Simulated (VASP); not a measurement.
# YRh2 (Fd-3m) in VASP: single point with r2SCAN

Aim: the single point of YRh2 with r2SCAN.

All numbers are computed with VASP 6.6.1; they aren't measurements. Logs are shortened: lines on timing, memory, paths and dates and some standing lists are left out, and cuts for length are marked.

## 1. The cell of the first run

Symmetry: Fd-3m, No. 227, cubic system. Conventional cell: a = 7.740 Å, b = 7.740 Å, c = 7.740 Å, α = 90.00°, β = 90.00°, γ = 90.00°. Y (site symmetry -43m) has 12 Rh at 3.21 Å and 4 Y at 3.35 Å within 4.2 Å. Within 3.6 Å of Rh (site symmetry -3m) lie 6 Rh at 2.74 Å and 6 Y at 3.21 Å.

## 2. Single point, r2SCAN (19.32 Å³/atom)

POSCAR

```
YRh2
1.0
    0.0000000000      3.8700181528      3.8700181528
    3.8700181528      0.0000000000      3.8700181528
    3.8700181528      3.8700181528      0.0000000000
Y Rh
2 4
Direct
    0.0000000000      0.0000000000      0.0000000000
    0.2500000000      0.2500000000      0.2500000000
    0.6250000000      0.6250000000      0.6250000000
    0.1250000000      0.6250000000      0.6250000000
    0.6250000000      0.6250000000      0.1250000000
    0.6250000000      0.1250000000      0.6250000000
```

INCAR.step1

```
SYSTEM = YRh2
PREC = Accurate ; ENCUT = 520
ISMEAR = 0 ; SIGMA = 0.1
LREAL = .False. ; LASPH = .True.
NELM = 80 ; NBANDS = 50
GGA = PE ; ALGO = Normal
EDIFF = 1E-4 ; LWAVE = .True.
LCHARG = .False.
```

INCAR.step2

```
SYSTEM = YRh2
PREC = Accurate ; ENCUT = 520
EDIFF = 1E-7 ; ISMEAR = 0
SIGMA = 0.1 ; LREAL = .False.
LASPH = .True. ; NELM = 80
ALGO = Normal ; ISIF = 2
LWAVE = .False. ; LCHARG = .False.
METAGGA = R2SCAN ; LMIXTAU = .True.
NBANDS = 50 ; ISTART = 1
```

KPOINTS

```
Automatic mesh
0
Gamma
  8 8 8
  0 0 0
```

Potentials or basis: VASP PAW PBE potentials, release 64 (Y_sv, Rh_pv).

The run is started by

```sh
cat potpaw_PBE.64/Y_sv/POTCAR potpaw_PBE.64/Rh_pv/POTCAR > POTCAR
cp INCAR.step1 INCAR
mpirun -np 1 vasp_std > vasp.out
cp INCAR.step2 INCAR
mpirun -np 1 vasp_std > vasp.out
```

OUTCAR:

```text
SYSTEM = YRh2
   PREC = Accurate
   ENCUT = 520
   EDIFF = 1E-7
   ISMEAR = 0
   LREAL = .False.
   LASPH = .True.
   NELM = 80
   ISIF = 2
   METAGGA = R2SCAN
   ISTART = 1

 ion  position               nearest neighbor table
   1  0.000  0.000  0.000-   3 3.21   5 3.21   3 3.21   5 3.21   4 3.21   6 3.21   4 3.21   6 3.21
                             6 3.21   3 3.21   5 3.21   4 3.21   2 3.35   2 3.35   2 3.35   2 3.35
   2  0.250  0.250  0.250-   4 3.21   6 3.21   4 3.21   6 3.21   3 3.21   5 3.21   3 3.21   5 3.21
                             3 3.21   5 3.21   4 3.21   6 3.21   1 3.35   1 3.35   1 3.35   1 3.35
   3  0.625  0.625  0.625-   4 2.74   5 2.74   6 2.74   5 2.74   6 2.74   4 2.74   1 3.21   2 3.21
                             1 3.21   2 3.21   1 3.21   2 3.21
   4  0.125  0.625  0.625-   3 2.74   5 2.74   6 2.74   3 2.74   5 2.74   6 2.74   2 3.21   2 3.21
                             1 3.21   1 3.21   2 3.21   1 3.21
   5  0.625  0.625  0.125-   3 2.74   3 2.74   4 2.74   6 2.74   6 2.74   4 2.74   1 3.21   2 3.21
                             1 3.21   2 3.21   1 3.21   2 3.21
   6  0.625  0.125  0.625-   3 2.74   5 2.74   3 2.74   4 2.74   5 2.74   4 2.74   2 3.21   2 3.21
                             1 3.21   1 3.21   1 3.21   2 3.21

  LATTYP: Found a face centered cubic cell.
 ALAT       =     7.7400363056

  Lattice vectors:

 A1 = (   0.0000000000,   3.8700181528,   3.8700181528)
 A2 = (   3.8700181528,   0.0000000000,   3.8700181528)
 A3 = (   3.8700181528,   3.8700181528,   0.0000000000)

Analysis of symmetry for initial positions (statically):
=====================================================================
 Subroutine PRICEL returns:
 Original cell was already a primitive cell.

 Routine SETGRP: Setting up the symmetry group for a
 face centered cubic supercell.

 Subroutine GETGRP returns: Found 48 space group operations
 (whereof 24 operations were pure point group operations)
 out of a pool of 48 trial point group operations.

The static configuration has the point symmetry T_d .
 The point group associated with its full space group is O_h .

Analysis of symmetry for dynamics (positions and initial velocities):
=====================================================================
 Subroutine PRICEL returns:
 Original cell was already a primitive cell.

 Routine SETGRP: Setting up the symmetry group for a
 face centered cubic supercell.

 Subroutine GETGRP returns: Found 48 space group operations
 (whereof 24 operations were pure point group operations)
[... 110 lines left out ...]
   NELM   =     80;   NELMIN=  2; NELMDL=  0     # of ELM steps
   EDIFF  = 0.1E-06   stopping-criterion for ELM
   LREAL  =      F    real-space projection
   EDIFFG = 0.1E-05   stopping-criterion for IOM
   NSW    =      0    number of steps for IOM
   IBRION =     -1    ionic relax: 0-MD 1-quasi-New 2-CG
   NFREE  =      0    steps in history (QN), initial steepest desc. (CG)
   ISIF   =      2    stress and relaxation
   ISYM   =      2    0-nonsym 1-usesym 2-fastsym
   POTIM  = 0.5000    time-step for ionic-motion
   TEBEG  =    0.0;   TEEND  =   0.0 temperature during run
   PSTRESS=    0.0 pullay stress
   NELECT =      82.0000    total number of electrons
   NUPDOWN=      -1.0000    fix difference up-down
   EMIN   =  10.00;   EMAX   =-10.00  energy-range for DOS
   EFERMI =   0.00;   METHOD = LEGACY
   ISMEAR =     0;   SIGMA  =   0.10  broadening in eV -4-tet -1-fermi 0-gaus
   EFERMI_NEDOS =   21; number of points for ismear=-14 and -15
   IALGO  =     38    algorithm
   IMIX   =      4    mixing-type and parameters
     AMIX     =   0.40;   BMIX     =  1.00
     AMIX_MAG =   1.60;   BMIX_MAG =  1.00
  volume/ion in A,a.u.               =      19.32       130.38
  Fermi-wavevector in a.u.,A,eV,Ry     =   1.458668  2.756483 28.949283  2.127712
  Thomas-Fermi vector in A             =   2.575325
   LORBIT       =      0    0 simple, 1 ext, 2 COOP (PROOUT), +10 PAW based schemes
   METAGGA = R2SCAN    functional components
   LHFCALC =     F    Hartree Fock is set to
   AEXX    =    0.0000 exact exchange contribution
   IVDW    =     0    specifies the selected vdW correction
   LEPSILON=     F    determine dielectric tensor
   LRPA    =     F    only Hartree local field effects (RPA)
 non-spin polarized calculation
 Gauss-broadening in eV      SIGMA  =   0.10
  energy-cutoff  :      520.00
  volume of cell :      115.92
 maximum number of plane-waves:      3142
 NGX is ok and might be reduce to    42
   NGX = 21   NGY = 21   NGZ = 21

 number of electron      82.0000021 magnetization

 Free energy of the ion-electron system (eV)
  ---------------------------------------------------
  ext. energy  EPLUGINS =         0.00000000
  ---------------------------------------------------
  free energy    TOTEN  =      -141.42993168 eV

  energy without entropy =     -141.41684839  energy(sigma->0) =     -141.42339003

 E-fermi :   7.0700     XC(G=0): -12.7181

 val. band max:        7.0428021856   @ k =   0.2500   0.2500   0.0000
 cond. band min:       7.1276662296   @ k =  -0.3750   0.3750   0.1250
 fundamental gap:      0.0848640440
 Fermi energy:         7.0700107025

 k-point     1 :       0.0000    0.0000    0.0000
  band No.  band energies     occupation
      1     -40.7453      2.00000
      2     -40.4282      2.00000
      3     -40.4282      2.00000
      4     -40.4282      2.00000
      5     -40.3142      2.00000
      6     -40.3142      2.00000
[... 1261 lines left out ...]
     49      10.1175      0.00000
     50      10.4538      0.00000

 [... further k-points ...]
[... 5 lines left out ...]
  --------------------------------------------------------------------------------------
  -------------------------------------------------------------------------------------
  Total       -8.9932921     -8.9932921     -8.9932921     -0.0000000     -0.0000000      0.0000000
  in kB     -124.2968954   -124.2968954   -124.2968954     -0.0000000     -0.0000000      0.0000000
  external PRESSURE =    -124.2968954 kB  Pullay stress =       0.0000000 kB

 VOLUME and BASIS-vectors are now :
 -----------------------------------------------------------------------------
  energy-cutoff  :      520.00
  volume of cell :      115.92
      direct lattice vectors                 reciprocal lattice vectors
     0.000000000  3.870018153  3.870018153    -0.129198360  0.129198360  0.129198360
     3.870018153  0.000000000  3.870018153     0.129198360 -0.129198360  0.129198360
     3.870018153  3.870018153  0.000000000     0.129198360  0.129198360 -0.129198360

 POSITION                                       TOTAL-FORCE (eV/Angst)
 -----------------------------------------------------------------------------------
      0.00000      0.00000      0.00000         0.000000      0.000000      0.000000
      1.93501      1.93501      1.93501        -0.000000     -0.000000     -0.000000
      4.83752      4.83752      4.83752        -0.000000      0.000000      0.000000
      4.83752      2.90251      2.90251        -0.000000      0.000000      0.000000
      2.90251      2.90251      4.83752        -0.000000      0.000000      0.000000
      2.90251      4.83752      2.90251        -0.000000      0.000000      0.000000
 -----------------------------------------------------------------------------------
    total drift:                                0.000000      0.000000      0.000000

  FREE ENERGIE OF THE ION-ELECTRON SYSTEM (eV)
  ---------------------------------------------------
  free  energy   TOTEN  =      -141.4299316792 eV

  energy  without entropy=     -141.4168483890  energy(sigma->0) =     -141.42339003
```

OUTCAR.step1:

```text
SYSTEM = YRh2
   PREC = Accurate
   ENCUT = 520
   ISMEAR = 0
   LREAL = .False.
   LASPH = .True.
   NELM = 80
[... 1516 lines left out ...]
      4.83752      2.90251      2.90251         0.000000      0.000000      0.000000
      2.90251      2.90251      4.83752         0.000000      0.000000      0.000000
      2.90251      4.83752      2.90251         0.000000      0.000000      0.000000
 -----------------------------------------------------------------------------------
    total drift:                                0.000000      0.000000      0.000000

  FREE ENERGIE OF THE ION-ELECTRON SYSTEM (eV)
  ---------------------------------------------------
  free  energy   TOTEN  =       -46.0528807104 eV

  energy  without entropy=      -46.0387636950  energy(sigma->0) =      -46.04582220
```

OSZICAR.step1:

```text
N       E                     dE             d eps       ncg     rms          rms(c)
DAV:   1     0.883821655046E+03    0.88382E+03   -0.48771E+04  2932   0.176E+03
DAV:   2    -0.101505137202E+02   -0.89397E+03   -0.86962E+03  3140   0.528E+02
DAV:   3    -0.469251299212E+02   -0.36775E+02   -0.35442E+02  4140   0.979E+01
DAV:   4    -0.484167472804E+02   -0.14916E+01   -0.14796E+01  3878   0.146E+01
DAV:   5    -0.484533058404E+02   -0.36559E-01   -0.36547E-01  3676   0.228E+00    0.412E+01
DAV:   6    -0.464668536265E+02    0.19865E+01   -0.39620E+00  3034   0.114E+01    0.245E+01
DAV:   7    -0.465181008457E+02   -0.51247E-01   -0.38767E+00  3794   0.588E+00    0.172E+01
DAV:   8    -0.460949676132E+02    0.42313E+00   -0.16271E+00  3518   0.604E+00    0.599E+00
DAV:   9    -0.460541439167E+02    0.40824E-01   -0.36078E-01  3110   0.298E+00    0.176E+00
DAV:  10    -0.460526421192E+02    0.15018E-02   -0.26269E-02  3514   0.693E-01    0.239E-01
DAV:  11    -0.460528716832E+02   -0.22956E-03   -0.11987E-03  3098   0.173E-01    0.155E-01
DAV:  12    -0.460528807104E+02   -0.90272E-05   -0.85563E-05  1816   0.516E-02
   1 F= -.46052881E+02 E0= -.46045822E+02  d E =-.141170E-01
```

Run time: 20 min. Hardware: 1 thread of Intel Xeon Platinum 8259CL at 2.50GHz (Skylake/Cascade Lake), shared host; peak memory 0.37 GiB.

Results:

| Property | Result |
| --- | --- |
| Free energy | -141.4299 eV |
| Pressure | -12.4 GPa |
| Band gap on the k mesh | zero (bands 41 and 42 overlap by 1.01 eV) |

Caveat: the cell stands under tension; the PAW data sets were made with another functional, which shifts forces and pressure a little.
